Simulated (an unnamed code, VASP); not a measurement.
One calculation of TiPd, two programs

The input INCAR:

```
PREC = Accurate ; ENCUT = 520
EDIFF = 1E-7 ; ISMEAR = 0
SIGMA = 0.15 ; LREAL = False
LASPH = True ; NELM = 100
ALGO = Fast ; ISIF = 2
LWAVE = False ; LCHARG = True
LELF = True ; LVHAR = True
NBANDS = 18
```

File KPOINTS:

```
Automatic mesh
0
Gamma
  16 16 16
```

POSCAR

```
TiPd
1.0
    3.1800000000      0.0000000000      0.0000000000
    0.0000000000      3.1800000000      0.0000000000
    0.0000000000      0.0000000000      3.1800000000
Ti Pd
1 1
Direct
    0.4954610828      0.4954610828      0.4954610828
    0.0000000000      0.0000000000      0.0000000000
```

Input for the unnamed code:

```yaml
crystal:
  lattice:
    - [3.18, 0.0, 0.0]
    - [0.0, 3.18, 0.0]
    - [0.0, 0.0, 3.18]
  atoms:
    - { symbol: Ti, position: [0.4954610828, 0.4954610828, 0.4954610828] }
    - { symbol: Pd, position: [0.0, 0.0, 0.0] }
basis:
  ecutwfc: 420
kpoints:
  mp_grid: { grid: [16, 16, 16] }
hamiltonian:
  xc: lda
scf:
  occupations: { method: gaussian, width: 0.15 }
output:
  forces: true
  stress: true
  eigenvalues: true
```

Change from the starting cell: all Ti atoms moved +0.025 Å, as atom 1 towards its neighbour atom 2 (Pd) at 2.754 Å.

Alike in both runs: task single point; functional LDA; k mesh 16 × 16 × 16; occupations gaussian, width 0.15 eV; no spin polarisation.

|  | VASP | unnamed code |
| --- | --- | --- |
| version | VASP 6.6.1 | unnamed code |
| potentials or method | VASP PAW LDA potentials, release 64 (Ti_sv, Pd) | scalar-relativistic, plane waves, PAW |
| plane-wave cutoff (eV) | 520 | 420 |
| valence electrons in the cell | 22 | 30 |

```tsv
	VASP	unnamed code	unnamed code less VASP
gap on the k mesh at the Fermi level (eV)	none	none	-
pressure (GPa)	-11.3	-11.6	-0.27
rms of the force components (eV/Å)	0.034	0.033	-0.0008
```

Atom by atom the forces differ by 0.001 eV/Å (rms over components). A gap of «none» marks a metal or a gap that the smearing closes. The two sets of potentials don't hold the same shells in valence.
